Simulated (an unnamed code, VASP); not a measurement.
## Cross-check of B26P27 (V_B) between VASP and the unnamed code

Wanted: the spread between two codes on one cell, functional and k mesh. Of the first pair: The structure shown is the start of the unnamed-code relaxation below; VASP solves that cell, so the two are compared at the walk's first step.

Program: the unnamed code. Level of theory: plane waves, with VASP 6.6.1 beside it; r2SCAN. Results are calculated unless marked as measured.

### Step 1. Starting point

The cell holds 53 atoms: 26 B and 27 P. Cell: a = 9.912 Å, b = 9.912 Å, c = 9.912 Å, α = 60.0°, β = 60.0°, γ = 60.0°. It derives from BP (BP (F-43m)). Nearest the centre at fractional (0.667, 0.333, 0.667): P46 at 1.98 Å, P38 at 1.99 Å, P40 at 2.00 Å, P37 at 2.04 Å, B19 at 3.25 Å, B6 at 3.26 Å, B21 at 3.26 Å, B22 at 3.28 Å. The cell carries charge −2.

Coordinates:

```cif
data_structure
_symmetry_space_group_name_H-M 'P 1'
_symmetry_Int_Tables_number 1
_cell_length_a 9.9118
_cell_length_b 9.9118
_cell_length_c 9.9118
_cell_angle_alpha 60.000
_cell_angle_beta 60.000
_cell_angle_gamma 60.000
_cell_volume 688.56
loop_
_atom_site_label
_atom_site_type_symbol
_atom_site_fract_x
_atom_site_fract_y
_atom_site_fract_z
_atom_site_occupancy
B1 B 0.00415 0.99731 0.99571 1
B2 B 0.00418 0.00283 0.32917 1
B3 B 0.99816 0.00038 0.66259 1
B4 B 0.00059 0.33571 0.99402 1
B5 B 0.99596 0.33743 0.33033 1
B6 B 0.99590 0.33142 0.66719 1
B7 B 0.00033 0.66915 0.00310 1
B8 B 0.00189 0.66724 0.32741 1
B9 B 0.00120 0.67081 0.66099 1
B10 B 0.33098 0.00477 0.00193 1
B11 B 0.32723 0.00291 0.33473 1
B12 B 0.32981 0.99896 0.67262 1
B13 B 0.33302 0.33415 0.99475 1
B14 B 0.32941 0.33644 0.33017 1
B15 B 0.33403 0.32868 0.67188 1
B16 B 0.33167 0.66192 0.00163 1
B17 B 0.32740 0.66984 0.33565 1
B18 B 0.32824 0.67165 0.66685 1
B19 B 0.66550 0.00529 0.99538 1
B20 B 0.66214 0.99996 0.33245 1
B21 B 0.66545 0.00356 0.66962 1
B22 B 0.67130 0.33414 0.99464 1
B23 B 0.66790 0.33742 0.32763 1
B24 B 0.66556 0.66205 0.00531 1
B25 B 0.66050 0.66897 0.33497 1
B26 B 0.66168 0.66523 0.67118 1
P27 P 0.24684 0.25028 0.24715 1
P28 P 0.24406 0.25048 0.58554 1
P29 P 0.24953 0.25483 0.91748 1
P30 P 0.25285 0.58386 0.25259 1
P31 P 0.25377 0.58666 0.57938 1
P32 P 0.25513 0.58466 0.91445 1
P33 P 0.25018 0.91359 0.24713 1
P34 P 0.24656 0.91298 0.58704 1
P35 P 0.25204 0.92140 0.91243 1
P36 P 0.58077 0.25416 0.24561 1
P37 P 0.58599 0.24386 0.58491 1
P38 P 0.58337 0.24808 0.91285 1
P39 P 0.57840 0.58848 0.24981 1
P40 P 0.58207 0.58088 0.58093 1
P41 P 0.58318 0.58026 0.91403 1
P42 P 0.57786 0.91841 0.24953 1
P43 P 0.58691 0.91389 0.58681 1
P44 P 0.58360 0.91393 0.91342 1
P45 P 0.91786 0.25093 0.25375 1
P46 P 0.91118 0.25049 0.58784 1
P47 P 0.92079 0.24456 0.91864 1
P48 P 0.92184 0.58323 0.24983 1
P49 P 0.91956 0.57736 0.58385 1
P50 P 0.92271 0.58064 0.91411 1
P51 P 0.91463 0.91664 0.24631 1
P52 P 0.91866 0.91641 0.57770 1
P53 P 0.91171 0.91760 0.91573 1
```

### Step 2. The unnamed code: relaxation, r2SCAN

The unnamed code runs on its PAW soft_1 files.

The two programs are compared at the cell with which this relaxation starts, whose forces are those of its first step.

Contents of input.yaml:

```yaml
crystal:
  lattice:
    - [0.0, 2.33623097, 2.33623097]
    - [2.33623097, 0.0, 2.33623097]
    - [2.33623097, 2.33623097, 0.0]
  atoms:
    - { symbol: B, position: [0.0, 0.0, 0.0] }
    - { symbol: P, position: [0.75, 0.75, 0.75] }
  supercell: [3, 3, 3]
  defects: [{ vacancy: 46 }]
total_charge: -2
basis:
  ecutwfc: 500
  xc_grid: 2
hamiltonian:
  xc: r2scan
  pseudopotentials: { kind: paw, paw: { folder: soft_1 } }
kpoints:
  mp_grid: { grid: [2, 2, 2], shift: [0.5, 0.5, 0.5] }
magnetization:
  spin_polarized: true
  initial_magnetization: 1
  spin_locking: { lock_magnetization: hard }
scf:
  occupations: { method: fixed }
  max_iter: 80
output:
  forces: true
  charged_corrections: { epsilon: 9.31, static_epsilon: 9.42 }
relax:
  f_tol: 0.02
  max_steps: 80
  random_displacement: { amplitude: 0.05, seed: 1529 }
checkpoint:
  write: "../qm2_M1.relax.run"
  compress: false
  write_wavefunctions: true
  write_every: 100000
```

On the command line:

```
$ dft run input.yaml --threads 8 --pin off --max-ram 15073MiB --backend cpu --events-out ev --progress --plain --runs-dir out
```

Numbers of over 12 decimals in the logs are rounded to 6 here.

The log of the run:

```text
Warning: This run holds its total moment fixed (magnetization.spin_locking.lock_magnetization: hard) and mixes its density by anderson or broyden (scf.mixing.algorithm, typed or taken by auto). Slabs with a fixed moment have converged under broyden above another state at the same moment, at the default mixing steps and at smaller ones, and under scf.lower_state_search: standard, light or off a state that such a mixer [...]
Engine: dft, x86_64-unknown-linux-gnu
Pseudopotentials: kind: paw
Pseudopotential: B, paw, valence charge 3, recommended cutoff 500 eV (meta_gga), soft_1/B.paw
Pseudopotential: P, paw, valence charge 5, recommended cutoff 500 eV (meta_gga), soft_1/P.paw
Functional definition: r2SCAN
  parameter k0 = 0.174
  parameter k1 = 0.065
  parameter a1 = 4.9479
  exchange = r2scan_x(k0 = k0, k1 = k1, a1 = a1)
  correlation = r2scan_c
Crystal: 53 atoms, lattice volume = 688.559 Å³
Basis set: ecut = 500 eV, 17477 PW (Γ), exchange–correlation on 150×150×150 points (8 copies of the dense FFT grid, shifted against one another)
Bands: 161, of which v1, the nominal top of the filled ones, is band 108 counted from 1 (107 counted from 0)
Symmetry: 1 space group operations
k-points: 4 of 8 (time reversal used)
Non-local potential: B, projectors of the file, l = 0: 2, l = 1: 2, l = 2: 1
Non-local potential: P, projectors of the file, l = 0: 2, l = 1: 2, l = 2: 1
PAW form: soft (Blöchl's): semilocal exchange-correlation on the pseudo side does not see the compensation charge
PAW frozen core: B, regenerated for the run's functional (the file was generated under x = pbe(κ = 0.804, μ = 0.219515), c = pbe(β = 0.066725))
PAW frozen core: P, regenerated for the run's functional (the file was generated under x = pbe(κ = 0.804, μ = 0.219515), c = pbe(β = 0.066725))
PAW one-centre angular grid: B, 302 points (default); XC on 223 of its mesh's 2233 points in the sphere
PAW one-centre angular grid: P, 302 points (default); XC on 160 Gauss nodes
Initial density: superposition of atomic densities (chi_scale 0.1, normalization cell)
Starting moments: Σ|m| = 1 μB on 53 of 53 sites
Initial wavefunctions: pseudopotential atomic-orbital guess
Functional: x = r2scan, c = r2scan; τ floored in thin density (d = 2e-4 eV/Å³)
SCF iter   1: F=—  HF=-24575.800313 eV  |F-HF|=—  |Δ(HF+E_count)|=         —  Δρ=3.57e-2 (↑3.57e-2 ↓3.56e-2)  dr2=3.80e1  dr2_τ=1.08e0  dr2_m=3.76e-2  M=1.000 μB ∫|m|=1.005 μB  β_m=1.20  ethr=3.10e-3  ⟨swp⟩=6.0  Hψ=4800  notcnv=0  defer=394
preconditioner: auto → Resta (q_TF=auto, 2.247 Å⁻¹)  ε∞=4.5  [insulator: Δε(μ)=0.012 eV  Ē_g=11.032 eV  n_scr=136 (ndim 8)  ℏωp=20.7 eV  f_vac=0.000  ε∞_Penn≈4.5]
spin=Collinear: Resta preconditioning applied to the charge; magnetization (m = ρ↑ − ρ↓) channel mixes plain (no charge-response kernel on spin).
SCF iter   2: F=—  HF=-24571.284655 eV  |F-HF|=—  |Δ(HF+E_count)|=    4.52e0  Δρ=2.47e-2 (↑2.47e-2 ↓2.47e-2)  dr2=1.70e1  dr2_τ=3.41e-2  dr2_m=9.49e-4  M=1.000 μB ∫|m|=1.065 μB  β_m=1.20  ethr=3.10e-3  ⟨swp⟩=2.0  Hψ=1967  notcnv=0  defer=391  κ⁻¹=1.0e0(r=1)
SCF iter   3: F=—  HF=-24569.235750 eV  |F-HF|=—  |Δ(HF+E_count)|=    2.05e0  Δρ=9.35e-3 (↑9.28e-3 ↓9.35e-3)  dr2=2.12e0  dr2_τ=7.88e-3  dr2_m=1.38e-3  M=1.000 μB ∫|m|=1.122 μB  β_m=1.20  ethr=3.10e-3  ⟨swp⟩=2.2  Hψ=1823  notcnv=0  defer=404  κ⁻¹=6.4e-2(r=2)
SCF iter   4: F=—  HF=-24569.205241 eV  |F-HF|=—  |Δ(HF+E_count)|=   3.05e-2  Δρ=4.71e-3 (↑4.66e-3 ↓4.71e-3)  dr2=6.39e-1  dr2_τ=1.68e-3  dr2_m=7.61e-4  M=1.000 μB ∫|m|=1.117 μB  β_m=1.20  ethr=9.87e-4  ⟨swp⟩=2.1  Hψ=1384  notcnv=0  defer=408  κ⁻¹=8.4e-3(r=3)
SCF iter   5: F=—  HF=-24569.177296 eV  |F-HF|=—  |Δ(HF+E_count)|=   2.79e-2  Δρ=1.07e-3 (↑1.07e-3 ↓1.02e-3)  dr2=3.05e-2  dr2_τ=3.89e-4  dr2_m=9.08e-4  M=1.000 μB ∫|m|=1.102 μB  β_m=1.20  ethr=2.97e-4  ⟨swp⟩=2.5  Hψ=1713  notcnv=0  defer=410  κ⁻¹=7.7e-4(r=4)
SCF iter   6: F=—  HF=-24569.187116 eV  |F-HF|=—  |Δ(HF+E_count)|=   9.82e-3  Δρ=1.05e-3 (↑6.89e-4 ↓1.05e-3)  dr2=2.36e-2  dr2_τ=1.71e-4  dr2_m=1.33e-3  M=1.000 μB ∫|m|=1.099 μB  β_m=1.20  ethr=1.42e-5  ⟨swp⟩=3.0  Hψ=1646  notcnv=0  defer=412  κ⁻¹=1.8e-4(r=5)
SCF iter   7: F=—  HF=-24569.189755 eV  |F-HF|=—  |Δ(HF+E_count)|=   2.64e-3  Δρ=9.91e-4 (↑5.94e-4 ↓9.91e-4)  dr2=2.22e-2  dr2_τ=1.77e-4  dr2_m=9.84e-4  M=1.000 μB ∫|m|=1.093 μB  β_m=1.20  ethr=1.10e-5  ⟨swp⟩=2.2  Hψ=1284  notcnv=0  defer=412  κ⁻¹=1.1e-4(r=6)
[...]
k-point 2 ↑: bands = [... 104 lower, 7.0844, 7.5257, 8.3839, 8.5403, 9.7412, 10.4737, 10.5586, 10.5934, ... 49 higher]
  k-point 3 ↓: bands = [... 104 lower, 7.1156, 7.8666, 8.6603, 8.8404, 9.7561, 10.4925, 10.5716, 10.6030, ... 49 higher]
--- Relaxed structure (9 steps of the walk, 8 accepted, 0 SCFs on fresh bases) ---
  F+E_penalty+E_count = -24570.36662784 eV   max|allowed force component| = 4.569e-3 eV/Å
  atoms:
    - { symbol: B, position: [-0.000781897, 0.000463548, -0.000893334] }
    - { symbol: P, position: [0.248788, 0.250838, 0.248632] }
    - { symbol: B, position: [-0.00110703, 0.000780543, 0.332970] }
    - { symbol: P, position: [0.248607, 0.251308, 0.583539] }
    - { symbol: B, position: [-0.000240268, 0.00286249, 0.664614] }
    - { symbol: P, position: [0.250932, 0.250834, 0.914118] }
    - { symbol: B, position: [-1.649005692841432e-5, 0.332542, -0.000124546] }
    - { symbol: P, position: [0.249287, 0.583437, 0.249192] }
    - { symbol: B, position: [-0.00128973, 0.332281, 0.335985] }
    - { symbol: P, position: [0.250510, 0.582438, 0.582837] }
    - { symbol: B, position: [0.00146325, 0.331493, 0.664018] }
    - { symbol: P, position: [0.250614, 0.582931, 0.914733] }
    - { symbol: B, position: [-0.00021633, 0.666910, -0.000385152] }
    - { symbol: P, position: [0.249217, 0.917157, 0.249132] }
    - { symbol: B, position: [-0.00100583, 0.666719, 0.332862] }
    - { symbol: P, position: [0.248559, 0.916209, 0.583325] }
    - { symbol: B, position: [-0.000336073, 0.667567, 0.664684] }
    - { symbol: P, position: [0.249485, 0.917098, 0.915507] }
    - { symbol: B, position: [0.333066, 0.000764848, -0.00119576] }
    - { symbol: P, position: [0.583663, 0.251317, 0.248479] }
    - { symbol: B, position: [0.332782, 0.00047801, 0.332666] }
    - { symbol: P, position: [0.582659, 0.251308, 0.582611] }
    - { symbol: B, position: [0.332970, 0.000630666, 0.665102] }
    - { symbol: P, position: [0.583830, 0.249116, 0.918383] }
    - { symbol: B, position: [0.336103, 0.332185, -0.00131926] }
    - { symbol: P, position: [0.582938, 0.582457, 0.250393] }
    - { symbol: B, position: [0.332886, 0.333040, 0.332784] }
    - { symbol: P, position: [0.582096, 0.586109, 0.581746] }
    - { symbol: B, position: [0.336030, 0.330881, 0.662545] }
    - { symbol: P, position: [0.583045, 0.582982, 0.914872] }
    - { symbol: B, position: [0.332983, 0.666703, -0.00113179] }
    - { symbol: P, position: [0.583486, 0.916178, 0.248403] }
    - { symbol: B, position: [0.332858, 0.666835, 0.332755] }
    - { symbol: P, position: [0.583756, 0.916155, 0.583640] }
    - { symbol: B, position: [0.335156, 0.668256, 0.663662] }
    - { symbol: P, position: [0.583163, 0.918500, 0.914195] }
    - { symbol: B, position: [0.664595, 0.00276616, -5.33242945403023e-5] }
    - { symbol: P, position: [0.914183, 0.250848, 0.250842] }
    - { symbol: B, position: [0.665189, 0.000635031, 0.332874] }
    - { symbol: P, position: [0.918654, 0.249258, 0.583587] }
    - { symbol: B, position: [0.662673, 0.00427712, 0.662620] }
    - { symbol: P, position: [0.915516, 0.250662, 0.915465] }
    - { symbol: B, position: [0.664036, 0.331397, 0.00141809] }
    - { symbol: P, position: [0.914854, 0.583005, 0.250427] }
    - { symbol: B, position: [0.662612, 0.330887, 0.335959] }
    - { symbol: P, position: [0.914985, 0.583050, 0.582943] }
    - { symbol: P, position: [0.915889, 0.583627, 0.915785] }
    - { symbol: B, position: [0.664784, 0.667539, -0.000462213] }
    - { symbol: P, position: [0.915589, 0.917115, 0.249392] }
    - { symbol: B, position: [0.663761, 0.668410, 0.334958] }
    - { symbol: P, position: [0.914229, 0.918548, 0.583063] }
    - { symbol: B, position: [0.663331, 0.669436, 0.663215] }
    - { symbol: P, position: [0.915429, 0.917551, 0.915396] }
```

Elapsed: 5 min, on 8 threads of Intel Xeon Platinum 8375C at 2.90GHz (Ice Lake), shared host; peak memory 5.9 GiB.

### Step 3. VASP: single point, r2SCAN, start cell, pair 1

The same cell, functional and mesh now go to VASP, with its own data sets.

Lines of VASP's logs that name or quote its potential files are left out.

Contents of INCAR:

```
SYSTEM = B26P27
PREC = Accurate
ENCUT = 460
EDIFF = 1E-06
NELM = 200
ISMEAR = 0
SIGMA = 0.01
LREAL = Auto
ALGO = Normal
METAGGA = R2SCAN
LASPH = .TRUE.
NELECT = 215
NBANDS = 144
ISPIN = 2
MAGMOM = -0 -0 0.01 0 0.02 -0 -0 -0 0 -0 -0 -0 0.02 -0 0.01 -0 -0 0.01 0.01 -0 0 -0 0.01 0 0.01 0 0.02 0.01 0 0 0 0 0 0.02 0 0.01 0 0.1 0 0.07 0 0.02 0.01 0 0 0.11 0 0 0 0 0 0 0
LORBIT = 11
LWAVE = .FALSE.
LCHARG = .FALSE.
ISIF = 2
ISYM = 0
NUPDOWN = 1
GGA_COMPAT = .FALSE.
LMIXTAU = .TRUE.
KPAR = 4
```

Contents of POSCAR:

```
B26P27
1.0
    0.0000000000      7.0086929125      7.0086929125
    7.0086929125      0.0000000000      7.0086929125
    7.0086929125      7.0086929125      0.0000000000
B P
26 27
Direct
    0.0041509166      0.9973071298      0.9957108265
    0.0041780258      0.0028298429      0.3291678675
    0.9981582158      0.0003751769      0.6625892385
    0.0005946187      0.3357117410      0.9940155032
    0.9959565927      0.3374306778      0.3303267855
    0.9959005908      0.3314197853      0.6671882416
    0.0003327297      0.6691537293      0.0030968685
    0.0018868711      0.6672424600      0.3274131894
    0.0012004378      0.6708108857      0.6609947900
    0.3309803310      0.0047702903      0.0019282483
    0.3272305591      0.0029124546      0.3347316724
    0.3298102127      0.9989592211      0.6726217797
    0.3330223665      0.3341536759      0.9947455966
    0.3294067851      0.3364396228      0.3301734045
    0.3340273328      0.3286809722      0.6718810567
    0.3316663362      0.6619176440      0.0016300472
    0.3273970666      0.6698409473      0.3356536703
    0.3282363814      0.6716544809      0.6668467371
    0.6654995529      0.0052888606      0.9953833046
    0.6621422222      0.9999608344      0.3324522174
    0.6654470467      0.0035607210      0.6696184379
    0.6713047010      0.3341401213      0.9946405841
    0.6679028541      0.3374162671      0.3276284221
    0.6655600492      0.6620542600      0.0053131162
    0.6605047557      0.6689666759      0.3349664523
    0.6616841482      0.6652306012      0.6711812115
    0.2468420320      0.2502804762      0.2471549291
    0.2440629831      0.2504830104      0.5855413486
    0.2495270547      0.2548274724      0.9174798469
    0.2528537093      0.5838630756      0.2525946025
    0.2537737096      0.5866638832      0.5793773605
    0.2551262443      0.5846590158      0.9144517501
    0.2501777467      0.9135924601      0.2471345259
    0.2465597397      0.9129780089      0.5870437686
    0.2520392921      0.9213973391      0.9124333281
    0.5807746253      0.2541610857      0.2456107039
    0.5859930734      0.2438595215      0.5849074216
    0.5833664780      0.2480774264      0.9128463153
    0.5784014296      0.5884843367      0.2498076349
    0.5820713721      0.5808808505      0.5809250813
    0.5831773558      0.5802599787      0.9140263498
    0.5778554647      0.9184122604      0.2495343314
    0.5869142152      0.9138878790      0.5868070625
    0.5835967635      0.9139301122      0.9134156083
    0.9178607310      0.2509298127      0.2537520223
    0.9111825956      0.2504889317      0.5878438464
    0.9207882383      0.2445592954      0.9186369100
    0.9218442840      0.5832253676      0.2498341020
    0.9195644724      0.5773590098      0.5838538014
    0.9227069271      0.5806431457      0.9141081768
    0.9146260337      0.9166355382      0.2463145442
    0.9186640905      0.9164100325      0.5777025118
    0.9117137931      0.9175984852      0.9157266669
```

Contents of KPOINTS:

```
Points of the shifted mesh
8
Reciprocal
 0.2500000000  0.2500000000  0.2500000000 1
 0.2500000000  0.2500000000  0.7500000000 1
 0.2500000000  0.7500000000  0.2500000000 1
 0.2500000000  0.7500000000  0.7500000000 1
 0.7500000000  0.2500000000  0.2500000000 1
 0.7500000000  0.2500000000  0.7500000000 1
 0.7500000000  0.7500000000  0.2500000000 1
 0.7500000000  0.7500000000  0.7500000000 1
```

Potentials, in the order of the species: B and P (PBE family, release 64).

On the command line:

```
$ mpirun -np 8 vasp_std
```

The log of the run:

```text
[banner, memory and clock lines left out]
running    8 mpi-ranks, on    1 nodes
[...]
|                                                                             |
|           W    W    AA    RRRRR   N    N  II  N    N   GGGG   !!!           |
|           W    W   A  A   R    R  NN   N  II  NN   N  G    G  !!!           |
|           W    W  A    A  R    R  N N  N  II  N N  N  G       !!!           |
|           W WW W  AAAAAA  RRRRR   N  N N  II  N  N N  G  GGG   !            |
|           WW  WW  A    A  R   R   N   NN  II  N   NN  G    G                |
|           W    W  A    A  R    R  N    N  II  N    N   GGGG   !!!           |
|                                                                             |
|     For optimal performance we recommend to set                             |
|       NCORE = 2 up to number-of-cores-per-socket                            |
|     NCORE specifies how many cores store one orbital (NPAR=cpu/NCORE).      |
|     This setting can greatly improve the performance of VASP for DFT.       |
[...]
DAV:   5    -0.486545567470E+03   -0.45117E-01   -0.44996E-01  5760   0.136E+00BRMIX: very serious problems
 the old and the new charge density differ
 old charge density:   213.00000 new  215.00000
BRMIX: very serious problems
 the old and the new charge density differ
 old charge density:   213.00000 new  215.00000
BRMIX: very serious problems
 the old and the new charge density differ
 old charge density:   213.00000 new  215.00000
BRMIX: very serious problems
 the old and the new charge density differ
 old charge density:   213.00000 new  215.00000
    0.361E+01
DAV:   6    -0.459662428078E+03    0.26883E+02   -0.23250E+01  5272   0.103E+01    0.223E+01
DAV:   7    -0.431731897091E+03    0.27931E+02   -0.65871E+00  5720   0.633E+00    0.511E+00
DAV:   8    -0.437099542298E+03   -0.53676E+01   -0.92456E+00  4968   0.745E+00    0.267E+00
DAV:   9    -0.438319538782E+03   -0.12200E+01   -0.90976E-01  5328   0.284E+00    0.193E+00
[...]
DAV:  16    -0.438342316294E+03    0.12725E-04   -0.35781E-05  5512   0.161E-02    0.197E-02
DAV:  17    -0.438342329316E+03   -0.13022E-04   -0.11681E-05  5112   0.120E-02    0.120E-02
DAV:  18    -0.438342330118E+03   -0.80248E-06   -0.18627E-06  3384   0.487E-03
   1 F= -.43834233E+03 E0= -.43834233E+03  d E =-.593498E-05  mag=     1.0000
```

OUTCAR, selected parts (step 3):

```text
  FREE ENERGIE OF THE ION-ELECTRON SYSTEM (eV)
  ---------------------------------------------------
  free  energy   TOTEN  =      -438.3423301184 eV

  energy  without entropy=     -438.3423241835  energy(sigma->0) =     -438.34232715

 magnetization (x)
# of ion       s       p       d       tot
------------------------------------------
    1       -0.000  -0.000   0.000  -0.001
    2       -0.000  -0.000   0.000  -0.000
    3        0.000   0.007   0.000   0.008
    4        0.000   0.002   0.000   0.002
    5        0.001   0.016   0.000   0.018
    6       -0.001   0.000   0.000  -0.001
    7       -0.000   0.001   0.000   0.001
    8       -0.000  -0.000   0.000  -0.000
    9        0.000   0.002   0.000   0.002
   10       -0.000  -0.000   0.000  -0.000
   11       -0.000  -0.001   0.000  -0.001
   12       -0.000  -0.000   0.000  -0.000
   13        0.000   0.012   0.000   0.012
[...]
--------------------------------------------------
tot          0.068   0.518   0.000   0.586

[... 1 further part left out ...]
```

The run ends at a pressure of -7.29 GPa, with forces up to 1.5 eV/Å.

### Step 4. Differences

Known differences besides the potentials themselves: VASP starts from the moments at which the unnamed code ended; VASP keeps PBE cores, the unnamed code makes them for the functional; fixed occupations in the unnamed code, narrow Gaussian smearing in VASP; the cutoff is 500 eV in the unnamed code and 460 eV in VASP (PREC = Accurate, projectors in real space). Total energies have different zeros and are not compared.

Forces on 10 of the 53 atoms, those with the largest forces and the largest differences (eV/Å; atoms numbered as in POSCAR):

```
atom         unnamed x, y, z            VASP x, y, z
  B5     0.384, 1.227, 0.033     0.374, 1.269, 0.022
 B16     0.462, 0.442, 1.142     0.465, 0.439, 1.147
 B21  -1.283, -0.644, -0.264  -1.279, -0.702, -0.260
 P30  -0.502, -1.079, -0.655  -0.507, -1.076, -0.663
 P31    0.352, 0.330, -1.169    0.344, 0.318, -1.179
 P37    0.729, -0.841, 0.262    0.623, -0.732, 0.256
 P38     0.288, 0.222, 0.337     0.454, 0.121, 0.382
 P40     0.676, 0.128, 0.137     0.860, 0.231, 0.155
 P45   -0.563, -1.359, 0.059   -0.555, -1.357, 0.055
 P48   0.045, -1.143, -0.859   0.032, -1.137, -0.853
```

The forces differ by 35 meV/Å r.m.s., which is 6.3 % of the r.m.s. force of 0.548 eV/Å (both taken over all components). Moments aren't recorded for both runs of this pair, so they may hold unlike magnetic states. The cell carries a charge of -2 e against a uniform background, so its pressure also hangs on how the neutralising background is counted, and in a defect's cell a gap may be the spacing between its levels.

### Step 5. The unnamed code: relaxation, r2SCAN

This run makes the geometry at which the two programs are then compared.

The structure compared here is the end of the unnamed-code relaxation.

This is the run of step 2 again, met here at its other cell.

[end of part 1 of 2]

[Lines on the potential files, build, host, timing and source positions are cut from VASP's logs without a mark.]

[Logs are printed without paths, hosts, clocks, repeated set-up lines and the standing remarks that a program may print on its own settings, such as how far it seeks lower states.]

[Hosts, paths, dates, database ids (printed as entryN), source tags and the programs' standing remarks are cut or masked in the printed files.]

[VASP runs that did not converge can be left out without a line of their own.]
